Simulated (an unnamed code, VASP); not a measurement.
## RbAsF6 (R-3): VASP beside the unnamed code

One calculation is typed for both programs; each brings its own data sets. How far apart do they land? The cell is taken from a series of runs on this material, whose earlier steps may have relaxed, scaled, displaced or heated it; both programs get it as it stands.

Main program and level: unnamed code; plane waves, with VASP 6.6.1 beside it; PBE0 form with 15 % exact exchange.

## (1) The structure

It takes space group R-3 (No. 148, trigonal). Conventional cell: a = 7.602 Å, b = 7.602 Å, c = 7.532 Å, α = 90.00°, β = 90.00°, γ = 120.00°. Rb has 12 F at 3.00 to 3.09 Å nearest. As has 6 F at 1.75 Å nearest. Nearest to F lie 1 As at 1.75 Å and 2 Rb at 3.00 to 3.09 Å. Farther neighbours and most contacts between anions are not listed.

## (2) the unnamed code: single point, PBE0 form with 15 % exact exchange

The unnamed code runs on its default PAW (the set named soft_2) files.

With cell and atoms fixed, the geometry can't cause a difference; cores, projectors, grids and the points listed under the comparison can.

The input, input.yaml:

```yaml
crystal:
  lattice:
    - [3.800887340945, 2.194443309919, 2.510830990407]
    - [-3.800887340945, 2.194443309919, 2.510830990407]
    - [0.0, -4.388886678443, 2.510830939187]
  atoms:
    - { symbol: Rb, position: [0.5, 0.5, 0.5] }
    - { symbol: As, position: [0.0, 0.0, 0.0] }
    - { symbol: F, position: [0.077193, 0.726747, 0.788266] }
    - { symbol: F, position: [0.788266, 0.077193, 0.726747] }
    - { symbol: F, position: [0.273253, 0.211734, 0.922807] }
    - { symbol: F, position: [0.211734, 0.922807, 0.273253] }
    - { symbol: F, position: [0.922807, 0.273253, 0.211734] }
    - { symbol: F, position: [0.726747, 0.788266, 0.077193] }
basis:
  ecutwfc: 420.0
  ecutrho_ratio: 4
  xc_grid: 2
  fft_grid_basis: typed
  precision: f64
kpoints:
  mp_grid: { grid: [2, 2, 2] }
hamiltonian:
  xc: { exchange: pbe, correlation: pbe, exx: { coeff: 0.15 } }
  pseudopotentials: { kind: paw }
scf:
  max_iter: 60
  occupations: { method: fixed }
output:
  forces: true
checkpoint:
  write: "../host.hyb2.run"
  compress: false
  write_wavefunctions: true
  write_every: 100000
```

Command:

```
$ dft run input.yaml --threads 32 --pin off --max-ram 131891MiB --backend cuda --events-out ev --progress --plain --runs-dir out
```

Numbers of over 12 decimals in the logs are rounded to 6 here.

Log:

```text
Engine: dft, aarch64-unknown-linux-gnu
Pseudopotentials: kind: paw
Pseudopotential: Rb, paw, valence charge 9, recommended cutoff 420 eV (normal), Rb.paw
Pseudopotential: As, paw, valence charge 15, recommended cutoff 420 eV (normal), As.paw
Pseudopotential: F, paw, valence charge 7, recommended cutoff 420 eV (normal), F.paw
Functional definition: unnamed
  parameter a_1 = 0.15
  exchange = (1 - a_1)*pbe_x + a_1*exact_x
  correlation = pbe_c
davidson cushion auto → on  (no smearing: the cushion is to keep the highest requested band from converging to the state above it; pin scf.eigensolver.cushion to override)
device memory: the entry about to start is reckoned to put 2.4 GiB on a device that reports 183.5 GiB free
GPU FFT provider: cuFFT
GPU libraries: cuBLAS 13.8.1, cuFFT 12.4.0, cuSOLVER 12.3.2
Crystal: 8 atoms, lattice volume = 125.655 Å³
Basis set: ecut = 420 eV, 2463 PW (Γ), exchange–correlation on 72×72×72 points (8 copies of the dense FFT grid, shifted against one another)
Bands: 41, of which v1, the nominal top of the filled ones, is band 33 counted from 1 (32 counted from 0)
Symmetry: 6 space group operations
Space group: R-3 (ITA 148), of the structure as read, at distance tolerance 5.0e-5 Å
k-points: 4 of 8
Non-local potential: Rb, projectors of the file, l = 0: 3, l = 1: 2, l = 2: 2
Non-local potential: As, projectors of the file, l = 0: 2, l = 1: 2, l = 2: 3, l = 3: 1
Non-local potential: F, projectors of the file, l = 0: 2, l = 1: 2, l = 2: 1
PAW form: soft (Blöchl's): semilocal exchange-correlation on the pseudo side does not see the compensation charge
PAW frozen core: Rb, regenerated for the run's functional, and the local potential with it (the file was generated under x = pbe(κ = 0.804, μ = 0.219515), c = pbe(β = 0.066725))
PAW frozen core: As, regenerated for the run's functional, and the local potential with it (the file was generated under x = pbe(κ = 0.804, μ = 0.219515), c = pbe(β = 0.066725))
PAW frozen core: F, regenerated for the run's functional, and the local potential with it (the file was generated under x = pbe(κ = 0.804, μ = 0.219515), c = pbe(β = 0.066725))
PAW one-centre angular grid: Rb, 110 points (default); XC on 64 Gauss nodes
PAW one-centre angular grid: As, 590 points (default); XC on 64 Gauss nodes
PAW one-centre angular grid: F, 110 points (default); XC on 64 Gauss nodes
Initial density: superposition of atomic densities (neutral atoms: chi_scale 0, normalization atom), corrected by the library's trained network
Initial wavefunctions: pseudopotential atomic-orbital guess
GPU buffer pool allocated for 46656 grid points (all kernels)
GPU transforms: local potential and band sums: pruned to the plane-wave sphere, on 36×36×36
Functional: x = pbe(κ = 0.804, μ = 0.219515), c = pbe(β = 0.066725), warm-up for x = 0.85 pbe(κ = 0.804, μ = 0.219515) + 0.15 exact, c = pbe(β = 0.066725)
SCF iter   1: F=—  HF=-12976.433794 eV  |Δ(HF+E_count)|=         —  Δρ=1.10e-3  dr2=7.54e-4  Hψ=1169
preconditioner: auto → none  [insulator: Δε(μ)=5.472 eV  Ē_g=18.280 eV  n_scr=24 (ndim 8)  ℏωp=24.8 eV  f_vac=0.219]
SCF iter   2: F=-12976.434942 eV  HF=-12976.434755 eV  |Δ(HF+E_count)|=   9.61e-4  Δρ=6.01e-4  dr2=1.56e-4  Hψ=593
SCF 1 stopped early in 2 iterations: F = -12976.434942 eV  dr2 = 1.56e-4
  greatest PAW one-centre occupation: 1.000 electrons in one spin orbital (limit 2), on the As atom at site 1 (counted from 0), in its partial waves of l = 2
device memory: the entry about to start is reckoned to put 3.0 GiB on a device that reports 183.5 GiB free
GPU FFT provider: cuFFT
GPU libraries: cuBLAS 13.8.1, cuFFT 12.4.0, cuSOLVER 12.3.2
Initial density: handed on by an earlier stage of this run
Initial wavefunctions: those handed on with the density
GPU buffer pool allocated for 46656 grid points (all kernels)
GPU transforms: local potential and band sums: pruned to the plane-wave sphere, on 36×36×36
Functional: x = 0.85 pbe(κ = 0.804, μ = 0.219515) + 0.15 exact, c = pbe(β = 0.066725)
Exchange kernel: α = 0.1500, full range, Wigner–Seitz truncation, v(0) = 3448.4895 eV·Å³, q-mesh 2×2×2, nearest image of the exchange supercell L = 10.11 Å, pair-density grid 24×24×24, without the augmentation charges, whose exchange is taken in its separable form by FFT convolution over the k-point mesh (sized by the pseudopotential files, 36×36×36 at the most), smooth part of the exact exchange by density-matrix co
Frozen-core exchange: fock
SCF iter   1: F=—  HF=-12978.194022 eV  |Δ(HF+E_count)|=         —  Δρ=5.39e-3  dr2=3.14e-2  Hψ=796
preconditioner: auto → none  [insulator: Δε(μ)=7.449 eV  Ē_g=20.466 eV  n_scr=24 (ndim 8)  ℏωp=24.8 eV  f_vac=0.220]
SCF iter   2: F=—  HF=-12978.184726 eV  |Δ(HF+E_count)|=   9.30e-3  Δρ=3.08e-3  dr2=3.48e-3  Hψ=618
SCF iter   3: F=—  HF=-12978.189686 eV  |Δ(HF+E_count)|=   4.96e-3  Δρ=1.38e-3  dr2=1.31e-3  Hψ=459
iter 4 solved again at ethr=1.29e-7 eV; its pass at ethr=1.95e-6 eV (dr2=8.54e-5 eV) is discarded
SCF iter   4: F=—  HF=-12978.189298 eV  |Δ(HF+E_count)|=   3.88e-4  Δρ=4.28e-4  dr2=1.13e-4  Hψ=749
SCF iter   5: F=—  HF=-12978.189277 eV  |Δ(HF+E_count)|=   2.13e-5  Δρ=3.51e-5  dr2=1.07e-5  Hψ=395
SCF iter   6: F=—  HF=-12978.189380 eV  |Δ(HF+E_count)|=   1.04e-4  Δρ=1.51e-4  dr2=1.96e-5  Hψ=659
SCF iter   7: F=-12978.189374 eV  HF=-12978.189374 eV  |Δ(HF+E_count)|=   6.67e-6  Δρ=9.15e-6  dr2=2.58e-7  Hψ=613
SCF 2 stopped early in 7 iterations: F = -12978.189374 eV  dr2 = 2.58e-7
  Residual-converged pass: ⟨swp⟩=3.0  Hψ=352  notcnv=0  max |occ|·‖R‖ = 6.4e-6 eV (tolerance 6.7e-6 eV)  dr2=2.57e-7  dr2_onsite=4.94e-8  max |Δocc| = 0.0e0
hybrid outer 1: dexx = +6.658e-3 eV, tail = 3.56e-5 eV
GPU FFT provider: cuFFT
GPU libraries: cuBLAS 13.8.1, cuFFT 12.4.0, cuSOLVER 12.3.2
GPU buffer pool allocated for 46656 grid points (all kernels)
GPU transforms: local potential and band sums: pruned to the plane-wave sphere, on 36×36×36
Exchange kernel: α = 0.1500, full range, Wigner–Seitz truncation, v(0) = 3448.4895 eV·Å³, q-mesh 2×2×2, nearest image of the exchange supercell L = 10.11 Å, pair-density grid 24×24×24, without the augmentation charges, whose exchange is taken in its separable form by FFT convolution over the k-point mesh (sized by the pseudopotential files, 36×36×36 at the most), smooth part of the exact exchange by density-matrix co
Frozen-core exchange: fock
SCF iter   1: F=—  HF=-12978.189604 eV  |Δ(HF+E_count)|=         —  Δρ=2.60e-5  dr2=9.41e-7  Hψ=373
preconditioner: auto → none  [insulator: Δε(μ)=7.386 eV  Ē_g=20.423 eV  n_scr=24 (ndim 8)  ℏωp=24.8 eV  f_vac=0.228]
SCF iter   2: F=—  HF=-12978.189604 eV  |Δ(HF+E_count)|=   9.62e-8  Δρ=1.25e-5  dr2=1.29e-7  Hψ=548
SCF iter   3: F=—  HF=-12978.189604 eV  |Δ(HF+E_count)|=   5.81e-8  Δρ=4.36e-6  dr2=9.67e-9  Hψ=499
SCF iter   4: F=-12978.189604 eV  HF=-12978.189604 eV  |Δ(HF+E_count)|=   2.52e-9  Δρ=1.29e-6  dr2=1.60e-9  Hψ=390
SCF 3 converged in 4 iterations: F = -12978.189604 eV  dr2 = 1.60e-9
  Residual-converged pass: ⟨swp⟩=3.2  Hψ=413  notcnv=0  max |occ|·‖R‖ = 8.0e-7 eV (tolerance 8.9e-7 eV)  dr2=1.52e-9  dr2_onsite=2.21e-10  max |Δocc| = 0.0e0
hybrid outer 2: dexx = +1.368e-7 eV, tail = 7.16e-9 eV, Δε = 2.29e-3 eV (about 6.61e-5 eV left of the loop's levels), ΔF = 5.51e-3 eV/Å (tail 7.45e-4)
hybrid SCF converged: 2 outer / 11 inner (+2 warm-up), last move |dexx| = 1.37e-7 eV, tail = 7.16e-9 eV
Stability not checked: this state was not tested for a lower state beside it, because the functional holds exact exchange (a hybrid, or Hartree-Fock), whose exchange loop this test does not read (fock_operator; see scf.lower_state_search)
Free energy (F): -12978.189604 eV
Frozen-core exchange: fock
Harris-Foulkes:  -12978.189604 eV  (|F-HF|=1.22e-9)
Internal energy: -12978.189604 eV  (E = F + TS)
E sigma→0 (E₀):  -12978.189604 eV
Fermi energy:    -0.978988 eV
--- Per-component energies (eV) ---
  E_band       = -845.114753
  E_kinetic    = 1541.421393
  E_local      = -7773.519924  (includes V_loc(G=0)·N_el)
  E_nonlocal   = -53.495531
  E_hartree    = 3300.889033
  E_xc         = -591.922824
  E_vxc        = -713.786399  (∫ρ·V_xc dr)
  E_exx        = -161.127425  (= α·E_x^exact, valence–valence)
  E_paw        = -5601.441103  (= ΣΔE_a)
  E_vpaw       = -125.270721  (= ΣTr[D̂ρ^β])
  E_aug_tail   = 0.012312  (compensation charges beyond the density's cutoff)
  E_ewald      = -3638.216904
  E_core_change = -0.788637  (= ΣΔE_core)
  E_smearing   = -0.000000  (= −TS)
  E_closure    = 0.000006  (closes the sum)
  Σ components = -12978.189604   (vs F -12978.189604, Δ=0.00e0)
--- Forces (eV/Å), atoms counted from 1 ---
  atom   1  Rb     0.00000000     0.00000000     0.00000000
  atom   2  As     0.00000000     0.00000000     0.00000000
  atom   3  F     -0.15843225    -0.06104709     0.13067829
  atom   4  F      0.13208446    -0.10668281     0.13067829
  atom   5  F     -0.02634780    -0.16772990    -0.13067829
  atom   6  F     -0.13208446     0.10668281    -0.13067829
  [... 2 more lines of this table ...]
  max |Σ_I F_I| component: 5.55e-17 eV/Å
--- Band table (eV) ---
  k-point 0: bands = ["-37.5669", "-37.5669", "-37.3893", "-37.3870", "-37.3870", "-24.2655", "-23.2283", "-22.6729", "-22.6341", "-22.6341", "-21.8436", "-21.8436", "-9.4474", "-6.7493", "-6.7493", "
  k-point 1: bands = ["-37.5669", "-37.5669", "-37.3893", "-37.3870", "-37.3869", "-24.1914", "-23.3233", "-22.6640", "-22.6481", "-22.6110", "-21.8665", "-21.8348", "-9.4071", "-6.7764", "-6.7011", "
  k-point 2: bands = ["-37.5669", "-37.5669", "-37.3893", "-37.3869", "-37.3869", "-24.1602", "-23.2722", "-22.7245", "-22.6808", "-22.5996", "-21.8816", "-21.8416", "-9.2918", "-6.8808", "-6.8341", "
  k-point 3: bands = ["-37.5669", "-37.5669", "-37.3893", "-37.3869", "-37.3869", "-24.1283", "-23.2671", "-22.7283", "-22.6335", "-22.6335", "-21.8961", "-21.8961", "-9.2786", "-6.8509", "-6.7232", "
  guard bands above this table: 4 of the run's 41 bands. The solve was not asked for them (output.publish_guard_bands: true or output.eigenvalues: true publishes all)
```

Run time: 2.5 s. Hardware: 1 × NVIDIA GB200 with 32 threads of Arm Neoverse V2, shared host.

## (3) VASP: single point, PBE0 form with 15 % exact exchange

The same cell, functional and mesh now go to VASP, with its own data sets.

Lines of VASP's logs that name or quote its potential files are left out.

The run reads the wave functions of an earlier VASP run, which isn't shown here.

The input, INCAR:

```
SYSTEM = RbAsF6
PREC = Accurate
ENCUT = 520
EDIFF = 1E-06
NELM = 100
ISMEAR = 0
SIGMA = 0.01
LREAL = .FALSE.
ALGO = Normal
LHFCALC = .TRUE.
AEXX = 0.15
GGA = PE
LASPH = .TRUE.
NBANDS = 36
PRECFOCK = Fast
LORBIT = 11
LWAVE = .FALSE.
LCHARG = .FALSE.
ISIF = 2
```

The input, POSCAR:

```
RbAsF6
1.0
    3.8008873409      2.1944433099      2.5108309904
   -3.8008873409      2.1944433099      2.5108309904
    0.0000000000     -4.3888866784      2.5108309392
Rb As F
1 1 6
Direct
    0.5000000000      0.5000000000      0.5000000000
    0.0000000000      0.0000000000      0.0000000000
    0.0771900000      0.7267500000      0.7882700000
    0.7882700000      0.0771900000      0.7267500000
    0.2732500000      0.2117300000      0.9228100000
    0.2117300000      0.9228100000      0.2732500000
    0.9228100000      0.2732500000      0.2117300000
    0.7267500000      0.7882700000      0.0771900000
```

The input, KPOINTS:

```
Automatic mesh
0
Gamma
2 2 2
0 0 0
```

Potentials, in the order of the species: Rb_sv, As and F (PBE family, release 64).

Command:

```
$ export OMP_NUM_THREADS=3
$ mpirun -np 1 vasp_std
```

Log:

```text
[banner, memory and clock lines left out]
running    1 mpi-ranks, on    1 nodes
 distrk:  each k-point on    1 cores,    1 groups
 distr:  one band on    1 cores,    1 groups
 Offloading initialized ...    1 GPUs detected
 POSCAR found type information on POSCAR RbAsF
 POSCAR found :  3 types and       8 ions
 LDA part: xc-table for (Slater+PW92), standard interpolation
 found WAVECAR, reading the header
 POSCAR, INCAR and KPOINTS ok, starting setup
 FFT: planning ... GRIDC
 FFT: planning ... GRID_SOFT
 FFT: planning ... GRID
 reading WAVECAR
 the WAVECAR file was read successfully
 initial charge from wavefunction
 entering main loop
       N       E                     dE             d eps       ncg     rms          rms(c)
DAV:   1    -0.438962536225E+02   -0.43896E+02   -0.43474E-01   352   0.537E+00    0.162E+00
DAV:   2    -0.438959968239E+02    0.25680E-03   -0.47369E-02   368   0.129E+00    0.113E+00
DAV:   3    -0.438946022471E+02    0.13946E-02   -0.62991E-03   392   0.418E-01    0.644E-01
DAV:   4    -0.438944350222E+02    0.16722E-03   -0.57963E-04   328   0.133E-01    0.336E-01
DAV:   5    -0.438943332396E+02    0.10178E-03   -0.84807E-05   368   0.674E-02    0.191E-01
DAV:   6    -0.438943032397E+02    0.30000E-04   -0.16723E-05   368   0.334E-02    0.111E-01
DAV:   7    -0.438942933820E+02    0.98576E-05   -0.45110E-06   368   0.169E-02    0.648E-02
DAV:   8    -0.438942905261E+02    0.28560E-05   -0.18403E-06   304   0.105E-02    0.378E-02
DAV:   9    -0.438942898889E+02    0.63715E-06   -0.82104E-07   272   0.698E-03
   1 F= -.43894290E+02 E0= -.43894290E+02  d E =-.538071E-48
```

Hardware: 1 × NVIDIA H100 80GB HBM3 (shared with other runs) with 1 MPI rank × 3 threads of AMD EPYC 7R13 (Zen 3), shared host.

(Continued in part 2 of 2.)

[Lines on the potential files, build, host, timing and source positions are cut from VASP's logs without a mark.]

[Logs are printed without paths, hosts, clocks, repeated set-up lines and the standing remarks that a program may print on its own settings, such as how far it seeks lower states.]

[Hosts, paths, dates, database ids (printed as entryN), source tags and the programs' standing remarks are cut or masked in the printed files.]

[VASP runs that did not converge can be left out without a line of their own.]
